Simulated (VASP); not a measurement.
# Ga10SiO18 (a cell with a defect) in VASP: further runs, part 2 of 2

VASP 6.6.1.

### 3 Single point, HSE06

Contents of POSCAR:

```
Ga10SiO18
1.0
    0.0000000000      9.2496621800      0.0000000000
   -1.3977182400      0.0000000000      5.7085775500
    6.2279771500     -1.5416103600      0.0067278600
Si Ga O
1 10 18
Direct
    0.1212602600      0.6865387800      0.6919545700
    0.2268331800      0.3289465200      0.3365452200
    0.2960800900      0.2039855700      0.8249579300
    0.0307285200      0.7992672000      0.1786569200
    0.5506340500      0.3187653100      0.3226255500
    0.6381088500      0.1948867400      0.8082706800
    0.3691358200      0.7875805700      0.1875852600
    0.7721223900      0.6777053000      0.6846510300
    0.8874625300      0.3220675500      0.3130051700
    0.9739157700      0.1954358400      0.8163874500
    0.6927598700      0.7978763300      0.1837655500
    0.1658534700      0.7372680100     -0.0043177400
    0.1620818900      0.2592740900      1.0066199100
    0.2398001400      0.4417733200      0.6618172300
    0.0601282500      0.5842986800      0.3669423900
    0.0543168600      0.1139571300      0.3206028500
    0.2391033100      0.8964343800      0.6761695700
    0.5033285400      0.7540657800      0.0234187000
    0.4961217400      0.2459657300      0.9780700300
    0.6300118100      0.4183013700      0.6429433100
    0.3852778300      0.5378964700      0.3222971100
    0.3841552000      0.1042962800      0.3430164400
    0.6407943900      0.9070013200      0.6367915200
    0.8353748900      0.7435992000      0.0128618400
    0.8371871000      0.2586432100      0.9886316600
    0.9557325800      0.4402831300      0.6585678900
    0.7333807700      0.5605152300      0.3421056600
    0.7261525100      0.1159760300      0.3135389800
    0.9623721000      0.8675118100      0.6889339800
```

Contents of INCAR.step1:

```
SYSTEM = Ga10SiO18
PREC = Accurate
ENCUT = 520
EDIFF = 1E-5
ISMEAR = -1
SIGMA = 0.01
LREAL = .FALSE.
LASPH = .TRUE.
NELM = 120
ALGO = Normal
ISIF = 2
LWAVE = .TRUE.
LCHARG = .FALSE.
NBANDS = 141
GGA = PE
NELECT = 244.0
GGA_COMPAT = .FALSE.
```

Contents of INCAR.step2:

```
SYSTEM = Ga10SiO18
PREC = Accurate
ENCUT = 520
EDIFF = 1E-6
ISMEAR = -1
SIGMA = 0.01
LREAL = .FALSE.
LASPH = .TRUE.
NELM = 120
ALGO = Normal
ISIF = 2
LWAVE = .FALSE.
LCHARG = .FALSE.
GGA = PE
LHFCALC = .TRUE.
HFSCREEN = 0.2079
PRECFOCK = Fast
NBANDS = 141
ISTART = 1
NELECT = 244.0
GGA_COMPAT = .FALSE.
```

Contents of KPOINTS:

```
Automatic mesh
0
Gamma
  1 1 1
  0.25 0.25 0.25
```

Potentials or basis: VASP PAW PBE potentials, release 64 (Si, Ga_d, O).

On the command line:

```bash
cat potpaw_PBE.64/Si/POTCAR potpaw_PBE.64/Ga_d/POTCAR potpaw_PBE.64/O/POTCAR > POTCAR
cp INCAR.step1 INCAR
mpirun -np 1 vasp_std > vasp.out
cp INCAR.step2 INCAR
mpirun -np 1 vasp_std > vasp.out
```

OUTCAR:

```text
SYSTEM = Ga10SiO18
   PREC = Accurate
   ENCUT = 520
   EDIFF = 1E-6
   ISMEAR = -1
   LREAL = .FALSE.
   LASPH = .TRUE.
   NELM = 120
   ISIF = 2
   GGA = PE
   LHFCALC = .TRUE.
   HFSCREEN = 0.2079
   PRECFOCK = Fast
   ISTART = 1
   NELECT = 244.0

 ion  position               nearest neighbor table
   1  0.121  0.687  0.692-  17 1.68  14 1.81  29 1.81  12 1.84  15 1.97  26 2.05
   2  0.227  0.329  0.337-  21 1.94  22 1.96  13 2.00  16 2.00  14 2.01  15 2.16
   3  0.296  0.204  0.825-  17 1.85  19 1.86  13 1.88  14 1.93
   4  0.031  0.799  0.179-  24 1.85  16 1.85  12 1.89  15 1.92
   5  0.551  0.319  0.323-  20 1.96  21 2.00  28 2.02  22 2.04  19 2.09  27 2.17
   6  0.638  0.195  0.808-  23 1.80  20 1.86  19 1.88  25 1.91
   7  0.369  0.788  0.188-  18 1.79  21 1.86  22 1.89  12 1.96
   8  0.772  0.678  0.685-  23 1.84  20 1.94  24 1.99  29 2.07  27 2.09  26 2.21
   9  0.887  0.322  0.313-  28 1.92  25 1.97  16 1.97  27 2.01  26 2.10  15 2.13
  10  0.974  0.195  0.816-  13 1.85  25 1.86  29 1.90  26 1.93
  11  0.693  0.798  0.184-  18 1.79  28 1.86  24 1.89  27 1.89
  12  0.166  0.737  0.996-   1 1.84   4 1.89   7 1.96
  13  0.162  0.259  0.007-  10 1.85   3 1.88   2 2.00
  14  0.240  0.442  0.662-   1 1.81   3 1.93   2 2.01
  15  0.060  0.584  0.367-   4 1.92   1 1.97   9 2.13   2 2.16
  16  0.054  0.114  0.321-   4 1.85   9 1.97   2 2.00
  17  0.239  0.896  0.676-   1 1.68   3 1.85
  18  0.503  0.754  0.023-  11 1.79   7 1.79
  19  0.496  0.246  0.978-   3 1.86   6 1.88   5 2.09
  20  0.630  0.418  0.643-   6 1.86   8 1.94   5 1.96
  21  0.385  0.538  0.322-   7 1.86   2 1.94   5 2.00
  22  0.384  0.104  0.343-   7 1.89   2 1.96   5 2.04
  23  0.641  0.907  0.637-   6 1.80   8 1.84
  24  0.835  0.744  0.013-   4 1.85  11 1.89   8 1.99
  25  0.837  0.259  0.989-  10 1.86   6 1.91   9 1.97
  26  0.956  0.440  0.659-  10 1.93   1 2.05   9 2.10   8 2.21
  27  0.733  0.561  0.342-  11 1.89   9 2.01   8 2.09   5 2.17
  28  0.726  0.116  0.314-  11 1.86   9 1.92   5 2.02
  29  0.962  0.868  0.689-   1 1.81  10 1.90   8 2.07

  LATTYP: Found a triclinic cell.
[... 201 lines left out ...]
   AEXX    =    0.2500 exact exchange contribution
   HFSCREEN=    0.2079 screening length (either q_TF or 0.3 A-1)
   HFSCREENC=   0.2079 screening length for correlation (either q_TF or 0.3 A-1)
   ENCUTFOCK=  -1.0 apply spherical cutoff to Coloumb kernel
   IVDW    =     0    specifies the selected vdW correction
   LEPSILON=     F    determine dielectric tensor
   LRPA    =     F    only Hartree local field effects (RPA)
 non-spin polarized calculation
  energy-cutoff  :      520.00
  volume of cell :      328.94
 maximum number of plane-waves:      8866
 NGX is ok and might be reduce to    70
  NGX = 40; NGY = 24; NGZ = 28

 number of electron     244.0000000 magnetization

 Free energy of the ion-electron system (eV)
  ---------------------------------------------------
  ext. energy  EPLUGINS =         0.00000000
  ---------------------------------------------------
  free energy    TOTEN  =      -213.08071384 eV

  energy without entropy =     -213.08071384  energy(sigma->0) =     -213.08071384

 E-fermi :   2.3873     XC(G=0):  -9.0573

 val. band max:        2.1204743657   @ k =   0.2500   0.2500   0.2500
 cond. band min:       7.5452396654   @ k =   0.2500   0.2500   0.2500
 fundamental gap:      5.4247652996
 Fermi energy:         2.3872662204

 k-point     1 :       0.2500    0.2500    0.2500
  band No.  band energies     occupation
      1     -18.7460      2.00000
      2     -18.1162      2.00000
      3     -17.8673      2.00000
      4     -17.6792      2.00000
      5     -17.5901      2.00000
      6     -17.4432      2.00000
[... 126 lines left out ...]
    133      11.1258      0.00000
    134      11.4246      0.00000
 [bands above 134 left out]

------------------------ aborting loop because EDIFF is reached ----------------------------------------

  FORCE on cell =-STRESS in cart. coord.  units (eV):
  Direction    XX          YY          ZZ          XY          YZ          ZX
  --------------------------------------------------------------------------------------
  -------------------------------------------------------------------------------------
  Total        0.2680352      1.0419404     -1.6171441     -0.2129813      1.2208274     -1.1430427
  in kB        1.3055295      5.0750209     -7.8766884     -1.0373765      5.9463330     -5.5674638
  external PRESSURE =      -0.4987126 kB  Pullay stress =       0.0000000 kB

 VOLUME and BASIS-vectors are now :
 -----------------------------------------------------------------------------
  energy-cutoff  :      520.00
  volume of cell :      328.94
      direct lattice vectors                 reciprocal lattice vectors
     0.000000000  9.249662180  0.000000000     0.026753887  0.108112056  0.006550563
    -1.397718240  0.000000000  5.708577550    -0.000189185  0.000000000  0.175128666
     6.227977150 -1.541610360  0.006727860     0.160523321  0.000000000  0.039303377

 POSITION                                       TOTAL-FORCE (eV/Angst)
 -----------------------------------------------------------------------------------
      3.34989      0.05489      3.92382        -0.043212      0.099525      0.025919
      1.63622      1.57931      1.88008         0.015919      0.110055      0.005431
      4.85270      1.46688      1.17002         0.038507     -0.025384     -0.030817
     -0.00448      0.00881      4.56388        -0.019872     -0.046231      0.023765
      1.56376      4.59582      1.82187         0.142367     -0.046538      0.050576
      4.76149      4.65625      1.11796        -0.123068      0.032281     -0.018038
[... 21 lines left out ...]
      1.79061      6.23331      0.66417        -0.183539      0.034267     -0.060269
      3.07813      7.83955      4.95689         0.188009      0.131136      0.070509
 -----------------------------------------------------------------------------------
    total drift:                               -0.000947     -0.001451      0.010448

  FREE ENERGIE OF THE ION-ELECTRON SYSTEM (eV)
  ---------------------------------------------------
  free  energy   TOTEN  =      -213.0807138444 eV

  energy  without entropy=     -213.0807138444  energy(sigma->0) =     -213.08071384
```

OUTCAR.step1:

```text
SYSTEM = Ga10SiO18
   PREC = Accurate
   ENCUT = 520
   EDIFF = 1E-5
   ISMEAR = -1
   LREAL = .FALSE.
   LASPH = .TRUE.
[... 425 lines left out ...]
      4.76149      4.65625      1.11796        -0.011735     -0.014812     -0.003756
[... 21 lines left out ...]
      1.79061      6.23331      0.66417         0.009611      0.003284     -0.005734
      3.07813      7.83955      4.95689        -0.008226      0.014224     -0.020334
 -----------------------------------------------------------------------------------
    total drift:                               -0.001770      0.000797      0.003234

  FREE ENERGIE OF THE ION-ELECTRON SYSTEM (eV)
  ---------------------------------------------------
  free  energy   TOTEN  =      -167.0331333705 eV

  energy  without entropy=     -167.0331333705  energy(sigma->0) =     -167.03313337
```

It took 12 min on 1 thread of Intel Xeon Platinum 8488C (Sapphire Rapids), shared host; peak memory 0.58 GiB.

Results:

```
Free energy   : -213.0807 eV
Largest force : 0.603 eV/Å
```

Forces on the atoms (eV/Å):
```
Si  -0.043  0.100  0.026
Ga   0.016  0.110  0.005
Ga   0.039 -0.025 -0.031
Ga  -0.020 -0.046  0.024
Ga   0.142 -0.047  0.051
Ga  -0.123  0.032 -0.018
Ga  -0.027  0.157 -0.039
Ga  -0.091 -0.203  0.034
Ga   0.000 -0.088 -0.023
Ga   0.121  0.013  0.059
Ga  -0.082 -0.091 -0.018
O    0.023 -0.085  0.065
O   -0.191 -0.011 -0.097
O   -0.029 -0.237 -0.086
O   -0.034 -0.025  0.070
O   -0.213 -0.037 -0.066
O    0.230 -0.333  0.124
O    0.586  0.016  0.139
O   -0.125 -0.035 -0.069
O   -0.008  0.220 -0.166
O   -0.243 -0.035 -0.057
O   -0.278 -0.025 -0.062
O    0.335  0.255  0.183
O    0.122  0.080  0.085
O   -0.083  0.064 -0.092
O    0.031  0.038 -0.112
O   -0.061  0.073  0.061
O   -0.184  0.034 -0.060
O    0.188  0.131  0.071
```

Caveat: the k points lie up to 1.10 Å⁻¹ apart; the cell carries a net charge on a neutralising background, which shifts energy and pressure; the cell is charged against a uniform background, so pressure and absolute levels hang on convention; the PAW data sets were made with another functional, which shifts forces and pressure a little.
